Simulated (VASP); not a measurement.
# LaSe: how cutoff and mesh change the relaxed cell

Aim: test the relaxed volume of LaSe against cutoff and mesh. The starting structure is a measured crystal structure from the Crystallography Open Database. The first relaxation on each setting starts from this cell expanded by 3 % in volume.

Method: Kohn-Sham DFT with plane waves and PAW; PBEsol, in VASP 6.6.1.

**1. The structure**

Symmetry: Fm-3m, No. 225, cubic system. Conventional cell: a = 6.060 Å, b = 6.060 Å, c = 6.060 Å, α = 90.00°, β = 90.00°, γ = 90.00°. Nearest to La lie 6 Se at 3.03 Å. Nearest to Se lie 6 La at 3.03 Å. Farther neighbours and most contacts between anions are not listed.

**2. Reference relaxation**

This run starts from the cell of an earlier relaxation, which isn't shown; the restart sets up the plane waves anew.

INCAR reads:

```
SYSTEM = LaSe
PREC = Accurate
ENCUT = 450
EDIFF = 1E-06
NELM = 100
ISMEAR = 1
SIGMA = 0.15
LREAL = .FALSE.
ALGO = Normal
GGA = PS
NBANDS = 14
LORBIT = 11
LWAVE = .FALSE.
LCHARG = .FALSE.
KPAR = 2
IBRION = 2
NSW = 50
ISIF = 3
EDIFFG = -0.004
```

POSCAR reads:

```
LaSe
1.0
    0.0000000000      3.0093083129      3.0093083129
    3.0093083129      0.0000000000      3.0093083129
    3.0093083129      3.0093083129      0.0000000000
La Se
1 1
Direct
    0.0000000000      0.0000000000      0.0000000000
    0.5000000000      0.5000000000      0.5000000000
```

KPOINTS reads:

```
Automatic mesh
0
Gamma
12 12 12
0 0 0
```

Potentials, in the order of the species: La and Se (PBE family, release 64).

Started as:

```
> mpirun -np 2 vasp_std
```

What it wrote:

```text
[banner, memory and clock lines left out]
running    2 mpi-ranks, on    1 nodes
 distrk:  each k-point on    1 cores,    2 groups
 distr:  one band on    1 cores,    1 groups

 POSCAR found type information on POSCAR LaSe
 POSCAR found :  2 types and       2 ions
|                                                                             |
|               ----> ADVICE to this user running VASP <----                  |
|                                                                             |
|     You enforced a specific xc type in the INCAR file but a different       |
|     [... a line on the potential file left out ...]
|     I HOPE YOU KNOW WHAT YOU ARE DOING!                                     |
|                                                                             |

 LDA part: xc-table for (Slater+PW92), standard interpolation
 POSCAR, INCAR and KPOINTS ok, starting setup
 FFT: planning ... GRIDC
 FFT: planning ... GRID_SOFT
 FFT: planning ... GRID
 WAVECAR not read
 entering main loop
       N       E                     dE             d eps       ncg     rms          rms(c)
DAV:   1     0.140144397124E+03    0.14014E+03   -0.54621E+03  2016   0.135E+03
DAV:   2     0.201315273763E+01   -0.13813E+03   -0.13195E+03  2624   0.225E+02
DAV:   3    -0.123996676608E+02   -0.14413E+02   -0.13872E+02  2950   0.105E+02
DAV:   4    -0.133055202760E+02   -0.90585E+00   -0.74185E+00  3564   0.187E+01
DAV:   5    -0.133548456442E+02   -0.49325E-01   -0.49198E-01  3104   0.413E+00    0.348E+00
DAV:   6    -0.132724772850E+02    0.82368E-01   -0.13817E-01  2980   0.226E+00    0.219E+00
DAV:   7    -0.132544679059E+02    0.18009E-01   -0.93842E-02  3436   0.215E+00    0.614E-01
DAV:   8    -0.132556547793E+02   -0.11869E-02   -0.20221E-02  3228   0.899E-01    0.171E-01
DAV:   9    -0.132557171597E+02   -0.62380E-04   -0.18878E-03  3750   0.328E-01    0.124E-01
DAV:  10    -0.132562063952E+02   -0.48924E-03   -0.32951E-03  2860   0.526E-01    0.450E-02
DAV:  11    -0.132560859973E+02    0.12040E-03   -0.81768E-04  3532   0.328E-01    0.389E-02
DAV:  12    -0.132561457374E+02   -0.59740E-04   -0.23008E-04  3070   0.100E-01    0.222E-02
DAV:  13    -0.132561611651E+02   -0.15428E-04   -0.80348E-05  3732   0.535E-02    0.119E-02
DAV:  14    -0.132561617391E+02   -0.57395E-06   -0.16902E-05  3136   0.358E-02    0.421E-03
DAV:  15    -0.132561616443E+02    0.94779E-07   -0.11338E-06  2352   0.123E-02
   1 F= -.13256162E+02 E0= -.13256353E+02  d E =-.132562E+02
 curvature:   0.00 expect dE= 0.000E+00 dE for cont linesearch  0.000E+00
 trial: gam= 0.00000 g(F)=  0.960E-63 g(S)=  0.416E-05 ort = 0.000E+00 (trialstep = 0.100E+01)
 search vector abs. value=  0.416E-05
 reached required accuracy - stopping structural energy minimisation
```

The job ended after 48 s (2 MPI ranks of Intel Xeon Platinum 8488C (Sapphire Rapids), shared host; peak memory 0.42 GiB; 94 s of CPU time).

The logs omit lines about the potential files and the build; timing stands in the text.

Parts of OUTCAR (step 2):

```text
ion  position               nearest neighbor table
   1  0.000  0.000  0.000-   2 3.01   2 3.01   2 3.01   2 3.01   2 3.01   2 3.01
   2  0.500  0.500  0.500-   1 3.01   1 3.01   1 3.01   1 3.01   1 3.01   1 3.01

  LATTYP: Found a face centered cubic cell.
 ALAT       =     6.0186166258

 Subroutine GETGRP returns: Found 48 space group operations
 (whereof 48 operations were pure point group operations)

The static configuration has the point symmetry O_h .

 Found     72 irreducible k-points:

   k-points           NKPTS =     72   k-points in BZ     NKDIM =     72   number of bands    NBANDS=     14

   dimension x,y,z NGX =    30 NGY =   30 NGZ =   30
   dimension x,y,z NGXF=    60 NGYF=   60 NGZF=   60

   ENCUT  =  450.0 eV  33.07 Ry    5.75 a.u.   7.36  7.36  7.36*2*pi/ulx,y,z

   NELECT =      17.0000    total number of electrons

 k-points in reciprocal lattice and weights: Automatic mesh
   0.00000000  0.00000000  0.00000000       0.001
   0.08333333  0.00000000  0.00000000       0.005
   0.16666667  0.00000000  0.00000000       0.005
   0.25000000  0.00000000  0.00000000       0.005
   0.33333333  0.00000000  0.00000000       0.005
   0.41666667  0.00000000  0.00000000       0.005
   0.50000000  0.00000000  0.00000000       0.002
   0.08333333  0.08333333  0.00000000       0.003
   0.16666667  0.08333333  0.00000000       0.014
[...]
-0.33333333  0.50000000  0.16666667       0.007
  -0.25000000  0.50000000  0.25000000       0.003

 average (electrostatic) potential at core
       1 -96.3105       2 -50.9278

 E-fermi :   8.0681

 k-point     1 :       0.0000    0.0000    0.0000
  band No.  band energies     occupation
    ...
      4      -8.6698      2.00000
      5      -6.0885      2.00000
      6       5.1570      2.00000
      7       5.1570      2.00000
      8       5.1570      2.00000
      9       8.1544      0.18283
     10       8.1544      0.18283
     11       8.1544      0.18283
     12       9.0835     -0.00000
     13       9.0844     -0.00000
    ...

 k-point     2 :       0.0833    0.0000    0.0000
  band No.  band energies     occupation
    ...
      4      -8.6724      2.00000
      5      -5.9657      2.00000
      6       4.8566      2.00000
      7       4.9896      2.00000
      8       4.9896      2.00000
      9       8.1369      0.30745
     10       8.2549     -0.07079
     11       8.2549     -0.07079
     12       9.2645     -0.00000
     13       9.2645     -0.00000
    ...

 k-point     3 :       0.1667    0.0000    0.0000
  band No.  band energies     occupation
    ...
      4      -8.6796      2.00000
      5      -5.6639      2.00000
      6       4.1990      2.00000
      7       4.6078      2.00000
      8       4.6078      2.00000
      9       8.1407      0.27813
     10       8.5264     -0.00014
     11       8.5264     -0.00014
     12       9.5822     -0.00000
     13       9.5822     -0.00000
    ...

  Total       -0.0075854     -0.0075854     -0.0075854      0.0000000     -0.0000000      0.0000000
  in kB       -0.2229774     -0.2229774     -0.2229774      0.0000000     -0.0000000      0.0000000
  external PRESSURE =      -0.2229774 kB  Pullay stress =       0.0000000 kB

  energy-cutoff  :      450.00
  volume of cell :       54.50
      direct lattice vectors                 reciprocal lattice vectors
     0.000000000  3.009308313  3.009308313    -0.166151138  0.166151138  0.166151138
     3.009308313  0.000000000  3.009308313     0.166151138 -0.166151138  0.166151138
     3.009308313  3.009308313  0.000000000     0.166151138  0.166151138 -0.166151138

 POSITION                                       TOTAL-FORCE (eV/Angst)
 -----------------------------------------------------------------------------------
      0.00000      0.00000      0.00000        -0.000000     -0.000000     -0.000000
      3.00931      3.00931      3.00931         0.000000      0.000000      0.000000
 -----------------------------------------------------------------------------------
    total drift:                               -0.000000      0.000000      0.000000

  FREE ENERGIE OF THE ION-ELECTRON SYSTEM (eV)
  ---------------------------------------------------
  free  energy   TOTEN  =       -13.2561616443 eV

  energy  without entropy=      -13.2567344866  energy(sigma->0) =      -13.25635259

 reached required accuracy - stopping structural energy minimisation

 total charge
# of ion       s       p       d       f       tot
--------------------------------------------------
    1        2.020   5.628   0.752   0.174   8.574
    2        1.439   2.449   0.037   0.000   3.925
--------------------------------------------------
tot          3.459   8.077   0.789   0.174  12.499

[... 3 further parts left out ...]
```

This run has no spin polarisation. Its electron count is odd, so without a moment it is a metal by construction. The PAW data sets were made with PBE, which is usual practice but a small mismatch for other functionals. The run keeps the 48 symmetry operations of its start, so it cannot find a distortion of lower symmetry.

The reference relaxation ends at 27.252 Å³ an atom.

**3. Relaxation with a cutoff of 220 eV**

Against step 2 the input has ENCUT = 220. This run starts from the cell of an earlier relaxation, which isn't shown; the restart sets up the plane waves anew.

Changes to INCAR since step 2:

```diff
@@ -2,3 +2,3 @@
 PREC = Accurate
-ENCUT = 450
+ENCUT = 220
 EDIFF = 1E-06
```

POSCAR reads:

```
LaSe
1.0
    0.0000000000      3.0059892269      3.0059892269
    3.0059892269      0.0000000000      3.0059892269
    3.0059892269      3.0059892269      0.0000000000
La Se
1 1
Direct
    0.0000000000      0.0000000000      0.0000000000
    0.5000000000      0.5000000000      0.5000000000
```

KPOINTS is that of step 2.

Started as:

```
> mpirun -np 2 vasp_std
```

What it wrote:

```text
[banner, memory and clock lines left out]
running    2 mpi-ranks, on    1 nodes
[...]
[... a notice as in an earlier step ...]

 LDA part: xc-table for (Slater+PW92), standard interpolation
 POSCAR, INCAR and KPOINTS ok, starting setup
[...]
entering main loop
       N       E                     dE             d eps       ncg     rms          rms(c)
DAV:   1     0.108819937824E+03    0.10882E+03   -0.35850E+03  2016   0.677E+02
DAV:   2    -0.213129476656E+01   -0.11095E+03   -0.10650E+03  2464   0.194E+02
DAV:   3    -0.128991294319E+02   -0.10768E+02   -0.10357E+02  2930   0.740E+01
DAV:   4    -0.133311788445E+02   -0.43205E+00   -0.41081E+00  3484   0.136E+01
[...]
DAV:  11    -0.132562849753E+02    0.35703E-04   -0.17534E-04  3372   0.102E-01    0.143E-02
DAV:  12    -0.132562881556E+02   -0.31803E-05   -0.19481E-05  3576   0.263E-02    0.533E-03
DAV:  13    -0.132562883404E+02   -0.18486E-06   -0.10217E-06  2386   0.712E-03
   1 F= -.13256288E+02 E0= -.13256477E+02  d E =-.132563E+02
[...]
DAV:   2    -0.132564082399E+02    0.58887E-03   -0.19285E-03  3434   0.487E-01    0.549E-02
DAV:   3    -0.132562760969E+02    0.13214E-03   -0.56151E-04  3332   0.184E-01    0.163E-02
DAV:   4    -0.132562782845E+02   -0.21876E-05   -0.33507E-05  3614   0.405E-02    0.104E-02
DAV:   5    -0.132562815584E+02   -0.32738E-05   -0.11281E-05  3806   0.201E-02    0.386E-03
DAV:   6    -0.132562813784E+02    0.18001E-06   -0.12465E-06  2208   0.108E-02
   2 F= -.13256281E+02 E0= -.13256468E+02  d E =0.696205E-05
 trial-energy change:    0.000007  1 .order    0.000005   -0.000114    0.000125
 step:   0.4777(harm=  0.4777)  dis= 0.00000  next Energy=   -13.256316 (dE=-0.273E-04)
[...]
N       E                     dE             d eps       ncg     rms          rms(c)
DAV:   1    -0.132565096182E+02   -0.22806E-03   -0.56660E-03  2700   0.641E-01    0.736E-02
DAV:   2    -0.132563496130E+02    0.16001E-03   -0.53851E-04  3470   0.255E-01    0.285E-02
DAV:   3    -0.132563141944E+02    0.35419E-04   -0.14666E-04  3346   0.923E-02    0.852E-03
DAV:   4    -0.132563138139E+02    0.38045E-06   -0.80487E-06  3504   0.181E-02
   3 F= -.13256314E+02 E0= -.13256502E+02  d E =-.254735E-04
[...]
reached required accuracy - stopping structural energy minimisation
```

Wall time 24 s (2 MPI ranks); peak memory 0.3 GiB.

From OUTCAR (step 3):

```text
  Total        0.0036674      0.0036674      0.0036674      0.0000000      0.0000000      0.0000000
  in kB        0.1083115      0.1083115      0.1083115      0.0000000      0.0000000      0.0000000
  external PRESSURE =       0.1083115 kB  Pullay stress =       0.0000000 kB

 POSITION                                       TOTAL-FORCE (eV/Angst)
 -----------------------------------------------------------------------------------
      0.00000      0.00000      0.00000         0.000000      0.000000     -0.000000
      3.00461      3.00461      3.00461        -0.000000     -0.000000      0.000000
 -----------------------------------------------------------------------------------
    total drift:                                0.000000     -0.000000     -0.000000

  FREE ENERGIE OF THE ION-ELECTRON SYSTEM (eV)
  ---------------------------------------------------
  free  energy   TOTEN  =       -13.2563138139 eV

  energy  without entropy=      -13.2568769737  energy(sigma->0) =      -13.25650153

[... 2 parts as in an earlier step ...]

[... 2 further parts left out ...]
[key lines of the parts left out:]
E-fermi :   8.1143
```

With a cutoff of 220 eV the cell ends at 27.125 Å³ an atom, -0.47 % from the reference.

**4. Relaxation with a 7×7×7 mesh**

Against step 2 the input has a 7×7×7 mesh. This run starts from the cell of an earlier relaxation, which isn't shown; the restart sets up the plane waves anew.

Changes to INCAR since step 3:

```diff
@@ -2,3 +2,3 @@
 PREC = Accurate
-ENCUT = 220
+ENCUT = 450
 EDIFF = 1E-06
```

POSCAR reads:

```
LaSe
1.0
    0.0000000000      3.0101593964      3.0101593964
    3.0101593964      0.0000000000      3.0101593964
    3.0101593964      3.0101593964      0.0000000000
La Se
1 1
Direct
    0.0000000000      0.0000000000      0.0000000000
    0.5000000000      0.5000000000      0.5000000000
```

KPOINTS reads:

```
Automatic mesh
0
Gamma
7 7 7
0 0 0
```

Started as:

```
> mpirun -np 2 vasp_std
```

What it wrote:

```text
[... set-up lines as in an earlier step ...]
 entering main loop
       N       E                     dE             d eps       ncg     rms          rms(c)
DAV:   1     0.139230677786E+03    0.13923E+03   -0.53664E+03   560   0.133E+03
DAV:   2    -0.738013248604E+00   -0.13997E+03   -0.13418E+03   764   0.219E+02
DAV:   3    -0.128153762745E+02   -0.12077E+02   -0.11689E+02   868   0.979E+01
DAV:   4    -0.133143544614E+02   -0.49898E+00   -0.49261E+00   958   0.165E+01
[...]
DAV:  13    -0.132424639519E+02   -0.12700E-04   -0.80802E-05  1080   0.631E-02    0.114E-02
DAV:  14    -0.132424647202E+02   -0.76830E-06   -0.13161E-05   800   0.321E-02    0.337E-03
DAV:  15    -0.132424646339E+02    0.86349E-07   -0.65902E-07   580   0.121E-02
   1 F= -.13242465E+02 E0= -.13241900E+02  d E =-.132425E+02
[...]
reached required accuracy - stopping structural energy minimisation
```

Run time: 16 s. Hardware: 2 MPI ranks; peak memory 0.35 GiB.

Parts of OUTCAR (step 4):

```text
  Total       -0.0076680     -0.0076680     -0.0076680     -0.0000000      0.0000000      0.0000000
  in kB       -0.2252136     -0.2252136     -0.2252136     -0.0000000      0.0000000      0.0000000
  external PRESSURE =      -0.2252136 kB  Pullay stress =       0.0000000 kB

 POSITION                                       TOTAL-FORCE (eV/Angst)
 -----------------------------------------------------------------------------------
      0.00000      0.00000      0.00000         0.000000      0.000000     -0.000000
      3.01016      3.01016      3.01016        -0.000000     -0.000000      0.000000
 -----------------------------------------------------------------------------------
    total drift:                               -0.000000      0.000000      0.000000

  FREE ENERGIE OF THE ION-ELECTRON SYSTEM (eV)
  ---------------------------------------------------
  free  energy   TOTEN  =       -13.2424646339 eV

  energy  without entropy=      -13.2407709173  energy(sigma->0) =      -13.24190006

[... 1 part as in an earlier step ...]

[... 3 further parts left out ...]
[key lines of the parts left out:]
E-fermi :   8.1496
```

With a 7×7×7 mesh the cell ends at 27.275 Å³ an atom, +0.08 % from the reference.

(Continued in part 2 of 2.)

[Lines on the potential files, build, host, timing and source positions are cut from VASP's logs without a mark.]

[Logs are printed without paths, hosts, clocks, repeated set-up lines and the standing remarks that a program may print on its own settings, such as how far it seeks lower states.]

[Hosts, paths, dates, database ids (printed as entryN), source tags and the programs' standing remarks are cut or masked in the printed files.]
